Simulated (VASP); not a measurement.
# RbBH4 (F-43m) in VASP: a series of runs

RbBH4 is run at these levels: PBEsol; tasks: single point.

All numbers are computed with VASP 6.6.1; they aren't measurements. Logs are shortened: lines on timing, memory, paths and dates and some standing lists are left out, and cuts for length are marked.

### 1 The cell of the first run

Symmetry: F-43m, No. 216, cubic system. Conventional cell: a = 6.906 Å, b = 6.906 Å, c = 6.906 Å, α = 90.00°, β = 90.00°, γ = 90.00°. Within 3.8 Å of Rb (site symmetry -43m) lie 12 H at 2.92 Å and 6 B at 3.45 Å. Within 1.6 Å of B (site symmetry -43m) lie 4 H at 1.23 Å. Within 1.6 Å of H (site symmetry 3m) lie 1 B at 1.23 Å.

### 2 Single point, PBEsol

The input, INCAR:

```
ALGO = Normal
EDIFF = 1E-6
ENCUT = 520
GGA = PS
ISIF = 2
ISMEAR = 0
LASPH = T
LCHARG = F
LREAL = F
LWAVE = F
NBANDS = 17
NELM = 60
PREC = Accurate
SIGMA = 0.01
```

The input, KPOINTS:

```
k-points
0
Gamma
  4 4 4
```

The input, POSCAR:

```
RbBH4
1.0
    0.0000000000      3.4532400000      3.4532400000
    3.4532400000      0.0000000000      3.4532400000
    3.4532400000      3.4532400000      0.0000000000
Rb B H
1 1 4
Direct
    0.0000000000      0.0000000000      0.0000000000
    0.5000000000      0.5000000000      0.5000000000
    0.6024150000      0.6024150000      0.6024150000
    0.1927540000      0.6024150000      0.6024150000
    0.6024150000      0.6024150000      0.1927540000
    0.6024150000      0.1927540000      0.6024150000
```

Potentials or basis: VASP PAW PBE potentials, release 64 (Rb_sv, B, H).

Run with:

```
$ cat potpaw_PBE.64/Rb_sv/POTCAR potpaw_PBE.64/B/POTCAR potpaw_PBE.64/H/POTCAR > POTCAR
$ mpirun -np 1 vasp_std > vasp.out
```

OUTCAR:

```text
EDIFF = 1E-6
   ENCUT = 520
   GGA = PS
   ISIF = 2
   ISMEAR = 0
   LASPH = T
   LREAL = F
   NELM = 60
   PREC = Accurate

 ion  position               nearest neighbor table
   1  0.000  0.000  0.000-   5 2.92   6 2.92   4 2.92   5 2.92   4 2.92   6 2.92   3 2.92   3 2.92
                             3 2.92   4 2.92   5 2.92   6 2.92   2 3.45   2 3.45   2 3.45   2 3.45
   2  0.500  0.500  0.500-   3 1.23   4 1.23   5 1.23   6 1.23   1 3.45   1 3.45   1 3.45   1 3.45
                             1 3.45   1 3.45
   3  0.602  0.602  0.602-   2 1.23   1 2.92   1 2.92   1 2.92
   4  0.193  0.602  0.602-   2 1.23   1 2.92   1 2.92   1 2.92
   5  0.602  0.602  0.193-   2 1.23   1 2.92   1 2.92   1 2.92
   6  0.602  0.193  0.602-   2 1.23   1 2.92   1 2.92   1 2.92

  LATTYP: Found a face centered cubic cell.
 ALAT       =     6.9064800000

  Lattice vectors:

 A1 = (   0.0000000000,   3.4532400000,   3.4532400000)
 A2 = (   3.4532400000,   0.0000000000,   3.4532400000)
 A3 = (   3.4532400000,   3.4532400000,   0.0000000000)

Analysis of symmetry for initial positions (statically):
=====================================================================
 Subroutine PRICEL returns:
 Original cell was already a primitive cell.

 Routine SETGRP: Setting up the symmetry group for a
 face centered cubic supercell.

 Subroutine GETGRP returns: Found 24 space group operations
 (whereof 24 operations were pure point group operations)
 out of a pool of 48 trial point group operations.

The static configuration has the point symmetry T_d .

Analysis of symmetry for dynamics (positions and initial velocities):
=====================================================================
 Subroutine PRICEL returns:
 Original cell was already a primitive cell.

 Routine SETGRP: Setting up the symmetry group for a
 face centered cubic supercell.

 Subroutine GETGRP returns: Found 24 space group operations
 (whereof 24 operations were pure point group operations)
 out of a pool of 48 trial point group operations.

The dynamic configuration has the point symmetry T_d .

 Subroutine INISYM returns: Found 24 space group operations
 (whereof 24 operations are pure point group operations),
 and found     1 'primitive' translations

----------------------------------------------------------------------------------------

                                     Primitive cell

  volume of cell :      82.3589

  direct lattice vectors                    reciprocal lattice vectors
     0.000000000  3.453240000  3.453240000    -0.144791558  0.144791558  0.144791558
     3.453240000  0.000000000  3.453240000     0.144791558 -0.144791558  0.144791558
     3.453240000  3.453240000  0.000000000     0.144791558  0.144791558 -0.144791558

  length of vectors
     4.883618842  4.883618842  4.883618842     0.250786335  0.250786335  0.250786335

  position of ions in fractional coordinates (direct lattice)
     0.000000000  0.000000000  0.000000000
     0.500000000  0.500000000  0.500000000
     0.602415000  0.602415000  0.602415000
     0.192754000  0.602415000  0.602415000
     0.602415000  0.602415000  0.192754000
     0.602415000  0.192754000  0.602415000

  ion indices of the primitive-cell ions
   primitive index   ion index
                 1           1
                 2           2
                 3           3
                 4           4
                 5           5
                 6           6

----------------------------------------------------------------------------------------

 KPOINTS: k-points

Automatic generation of k-mesh.
 Grid dimensions read from file:
 generate k-points for:    4    4    4

 Generating k-lattice:

  Cartesian coordinates                     Fractional coordinates (reciprocal lattice)
    -0.036197890  0.036197890  0.036197890     0.250000000  0.000000000  0.000000000
     0.036197890 -0.036197890  0.036197890     0.000000000  0.250000000  0.000000000
     0.036197890  0.036197890 -0.036197890     0.000000000  0.000000000  0.250000000

  Length of vectors
     0.062696584  0.062696584  0.062696584

  Shift w.r.t. Gamma in fractional coordinates (k-lattice)
     0.000000000  0.000000000  0.000000000

 Subroutine IBZKPT returns following result:
 ===========================================

 Found      8 irreducible k-points:

 Following reciprocal coordinates:
            Coordinates               Weight
  0.000000  0.000000  0.000000      1.000000
  0.250000  0.000000  0.000000      8.000000
  0.500000  0.000000  0.000000      4.000000
  0.250000  0.250000  0.000000      6.000000
  0.500000  0.250000  0.000000     24.000000
 -0.250000  0.250000  0.000000     12.000000
  0.500000  0.500000  0.000000      3.000000
 -0.250000  0.500000  0.250000      6.000000
   k-points           NKPTS =      8   k-points in BZ     NKDIM =      8   number of bands    NBANDS=     17
   number of dos      NEDOS =    301   number of ions     NIONS =      6
   total plane-waves  NPLWV =  46656
   dimension x,y,z NGX =    36 NGY =   36 NGZ =   36
   dimension x,y,z NGXF=    72 NGYF=   72 NGZF=   72
   ions per type =               1   1   4
   NGX,Y,Z   is equivalent  to a cutoff of  12.25, 12.25, 12.25 a.u.
   NGXF,Y,Z  is equivalent  to a cutoff of  24.51, 24.51, 24.51 a.u.
 SYSTEM =  unknown system
   PREC   = accura    normal or accurate (medium, high low for compatibility)
   ISTART =      0    job   : 0-new  1-cont  2-samecut
   ICHARG =      2    charge: 1-file 2-atom 10-const
   ISPIN  =      1    spin polarized calculation?
   LNONCOLLINEAR =      F non collinear calculations
   LSORBIT =      F    spin-orbit coupling
   LASPH  =      T    aspherical Exc in radial PAW
   ENCUT  =  520.0 eV  38.22 Ry    6.18 a.u.   9.08  9.08  9.08*2*pi/ulx,y,z
   NELM   =     60;   NELMIN=  2; NELMDL= -5     # of ELM steps
   EDIFF  = 0.1E-05   stopping-criterion for ELM
   LREAL  =      F    real-space projection
   EDIFFG = 0.1E-04   stopping-criterion for IOM
   NSW    =      0    number of steps for IOM
   IBRION =     -1    ionic relax: 0-MD 1-quasi-New 2-CG
   NFREE  =      0    steps in history (QN), initial steepest desc. (CG)
   ISIF   =      2    stress and relaxation
   ISYM   =      2    0-nonsym 1-usesym 2-fastsym
   POTIM  = 0.5000    time-step for ionic-motion
   TEBEG  =    0.0;   TEEND  =   0.0 temperature during run
   PSTRESS=    0.0 pullay stress
   NELECT =      16.0000    total number of electrons
   NUPDOWN=      -1.0000    fix difference up-down
   EMIN   =  10.00;   EMAX   =-10.00  energy-range for DOS
   EFERMI =   0.00;   METHOD = LEGACY
   ISMEAR =     0;   SIGMA  =   0.01  broadening in eV -4-tet -1-fermi 0-gaus
   EFERMI_NEDOS =   21; number of points for ismear=-14 and -15
   IALGO  =     38    algorithm
   IMIX   =      4    mixing-type and parameters
     AMIX     =   0.40;   BMIX     =  1.00
     AMIX_MAG =   1.60;   BMIX_MAG =  1.00
  volume/ion in A,a.u.               =      13.73        92.63
  Fermi-wavevector in a.u.,A,eV,Ry     =   0.948152  1.791748 12.231537  0.898993
  Thomas-Fermi vector in A             =   2.076313
   LORBIT       =      0    0 simple, 1 ext, 2 COOP (PROOUT), +10 PAW based schemes
   GGA     = PS    functional components
   LHFCALC =     F    Hartree Fock is set to
   AEXX    =    0.0000 exact exchange contribution
   IVDW    =     0    specifies the selected vdW correction
   LEPSILON=     F    determine dielectric tensor
   LRPA    =     F    only Hartree local field effects (RPA)
 non-spin polarized calculation
 Gauss-broadening in eV      SIGMA  =   0.01
  energy-cutoff  :      520.00
  volume of cell :       82.36
 maximum number of plane-waves:      2252
   NGX = 19   NGY = 19   NGZ = 19

 number of electron      15.9999999 magnetization

 Free energy of the ion-electron system (eV)
  ---------------------------------------------------
  ext. energy  EPLUGINS =         0.00000000
  ---------------------------------------------------
  free energy    TOTEN  =       -23.47734710 eV

  energy without entropy =      -23.47734710  energy(sigma->0) =      -23.47734710

 E-fermi :  -3.3448     XC(G=0):  -7.4104

 val. band max:       -3.4194757312   @ k =   0.0000   0.0000   0.0000
 cond. band min:       2.4817756754   @ k =   0.5000   0.5000   0.0000
 fundamental gap:      5.9012514065
 Fermi energy:        -3.3448310439

 k-point     1 :       0.0000    0.0000    0.0000
  band No.  band energies     occupation
      1     -27.0446      2.00000
      2     -11.1294      2.00000
      3     -11.1294      2.00000
      4     -11.1294      2.00000
      5      -9.1319      2.00000
      6      -3.4195      2.00000
      7      -3.4195      2.00000
      8      -3.4195      2.00000
      9       2.7468      0.00000
     10       4.0863      0.00000
     11       4.0863      0.00000
     12       4.0864      0.00000
     13       5.6312      0.00000
     14       5.6312      0.00000
     15       7.0169      0.00000
     16      11.2890      0.00000
     17      11.2890      0.00000

 k-point     2 :       0.2500    0.0000    0.0000
  band No.  band energies     occupation
      1     -27.0405      2.00000
      2     -11.3371      2.00000
      3     -11.1355      2.00000
      4     -11.1355      2.00000
      5      -8.7518      2.00000
      6      -3.9871      2.00000
      7      -3.5520      2.00000
      8      -3.5520      2.00000
      9       3.4602      0.00000
     10       4.0547      0.00000
     11       4.7116      0.00000
     12       4.7116      0.00000
     13       6.4463      0.00000
     14       6.4463      0.00000
     15       8.9592      0.00000
     16       9.1819      0.00000
     17       9.7519      0.00000

 k-point     3 :       0.5000    0.0000    0.0000
  band No.  band energies     occupation
      1     -27.0363      2.00000
      2     -11.5032      2.00000
      3     -11.1415      2.00000
      4     -11.1415      2.00000
      5      -8.3779      2.00000
      6      -4.5256      2.00000
      7      -3.6777      2.00000
      8      -3.6777      2.00000
      9       3.7719      0.00000
     10       4.9187      0.00000
     11       6.2792      0.00000
     12       6.2792      0.00000
     13       6.6297      0.00000
     14       6.6297      0.00000
     15       7.7679      0.00000
     16       8.5808      0.00000
     17       8.5808      0.00000

 k-point     4 :       0.2500    0.2500    0.0000
  band No.  band energies     occupation
      1     -27.0391      2.00000
      2     -11.2957      2.00000
      3     -11.1679      2.00000
      4     -11.1679      2.00000
      5      -8.7708      2.00000
      6      -4.0737      2.00000
      7      -3.4904      2.00000
      8      -3.4904      2.00000
      9       2.9628      0.00000
     10       3.7860      0.00000
     11       5.5459      0.00000
     12       5.5459      0.00000
     13       6.1248      0.00000
     14       6.8376      0.00000
     15       9.0528      0.00000
     16       9.1613      0.00000
     17       9.1720      0.00000

 k-point     5 :       0.5000    0.2500    0.0000
  band No.  band energies     occupation
      1     -27.0350      2.00000
      2     -11.3898      2.00000
      3     -11.2119      2.00000
      4     -11.1745      2.00000
      5      -8.5564      2.00000
      6      -4.2825      2.00000
      7      -3.6853      2.00000
      8      -3.6034      2.00000
      9       3.2770      0.00000
     10       4.7305      0.00000
     11       5.9934      0.00000
     12       6.7135      0.00000
     13       6.7526      0.00000
     14       7.2136      0.00000
     15       7.9108      0.00000
     16       7.9207      0.00000
     17       9.4233      0.00000

 k-point     6 :      -0.2500    0.2500    0.0000
  band No.  band energies     occupation
      1     -27.0364      2.00000
      2     -11.3972      2.00000
      3     -11.2181      2.00000
      4     -11.1422      2.00000
      5      -8.5238      2.00000
      6      -4.3023      2.00000
      7      -3.6625      2.00000
      8      -3.6409      2.00000
      9       3.8673      0.00000
     10       4.3621      0.00000
     11       5.2634      0.00000
     12       5.8530      0.00000
     13       6.5478      0.00000
     14       7.7510      0.00000
     15       7.8267      0.00000
     16       9.2208      0.00000
     17       9.2355      0.00000

 k-point     7 :       0.5000    0.5000    0.0000
  band No.  band energies     occupation
      1     -27.0337      2.00000
      2     -11.3335      2.00000
      3     -11.2070      2.00000
      4     -11.2070      2.00000
      5      -8.7452      2.00000
      6      -4.1694      2.00000
      7      -3.5291      2.00000
      8      -3.5291      2.00000
      9       2.4818      0.00000
     10       4.8347      0.00000
     11       6.3125      0.00000
     12       6.8066      0.00000
     13       7.4392      0.00000
     14       7.8458      0.00000
     15       7.8458      0.00000
     16       8.8987      0.00000
     17       8.8987      0.00000

 k-point     8 :      -0.2500    0.5000    0.2500
  band No.  band energies     occupation
      1     -27.0337      2.00000
      2     -11.2868      2.00000
      3     -11.2602      2.00000
      4     -11.2537      2.00000
      5      -8.5825      2.00000
      6      -4.1695      2.00000
      7      -3.8095      2.00000
      8      -3.5779      2.00000
      9       3.7580      0.00000
     10       4.1572      0.00000
     11       5.5107      0.00000
     12       6.8106      0.00000
     13       7.5477      0.00000
     14       7.9284      0.00000
     15       8.5484      0.00000
     16       8.5638      0.00000
     17       8.6233      0.00000

------------------------ aborting loop because EDIFF is reached ----------------------------------------

  FORCE on cell =-STRESS in cart. coord.  units (eV):
  Direction    XX          YY          ZZ          XY          YZ          ZX
  --------------------------------------------------------------------------------------
  -------------------------------------------------------------------------------------
  Total        0.1236938      0.1236938      0.1236938     -0.0000000      0.0000000      0.0000000
  in kB        2.4062907      2.4062907      2.4062907     -0.0000000      0.0000000      0.0000000
  external PRESSURE =       2.4062907 kB  Pullay stress =       0.0000000 kB

 VOLUME and BASIS-vectors are now :
 -----------------------------------------------------------------------------
  energy-cutoff  :      520.00
  volume of cell :       82.36
      direct lattice vectors                 reciprocal lattice vectors
     0.000000000  3.453240000  3.453240000    -0.144791558  0.144791558  0.144791558
     3.453240000  0.000000000  3.453240000     0.144791558 -0.144791558  0.144791558
     3.453240000  3.453240000  0.000000000     0.144791558  0.144791558 -0.144791558

 POSITION                                       TOTAL-FORCE (eV/Angst)
 -----------------------------------------------------------------------------------
      0.00000      0.00000      0.00000         0.000000      0.000000      0.000000
      3.45324      3.45324      3.45324         0.000000      0.000000      0.000000
      4.16057      4.16057      4.16057         0.122306      0.122306      0.122306
      4.16057      2.74591      2.74591         0.122306     -0.122306     -0.122306
      2.74591      2.74591      4.16057        -0.122306     -0.122306      0.122306
      2.74591      4.16057      2.74591        -0.122306      0.122306     -0.122306
 -----------------------------------------------------------------------------------
    total drift:                                0.000368      0.000368      0.000368

  FREE ENERGIE OF THE ION-ELECTRON SYSTEM (eV)
  ---------------------------------------------------
  free  energy   TOTEN  =       -23.4773471041 eV

  energy  without entropy=      -23.4773471041  energy(sigma->0) =      -23.47734710
```

It took 34 s on 1 thread of AMD EPYC 7R13 (Zen 3), shared host; peak memory 0.17 GiB.

Results:

| Item | Value |
| --- | --- |
| Free energy | -23.4773 eV |
| Pressure | 0.2 GPa |
| Largest force | 0.212 eV/Å |
| Band gap on the k mesh | 5.90 eV, indirect (least direct gap 6.01 eV) |

Forces in eV/Å, atoms in the order of the input:
```
Rb   0.000  0.000  0.000
B    0.000  0.000  0.000
H    0.122  0.122  0.122
H    0.122 -0.122 -0.122
H   -0.122 -0.122  0.122
H   -0.122  0.122 -0.122
```

Caveat: the PAW data sets were made with another functional, which shifts forces and pressure a little. A k mesh can miss the band edges.

(Part 1 of 2 ends here.)
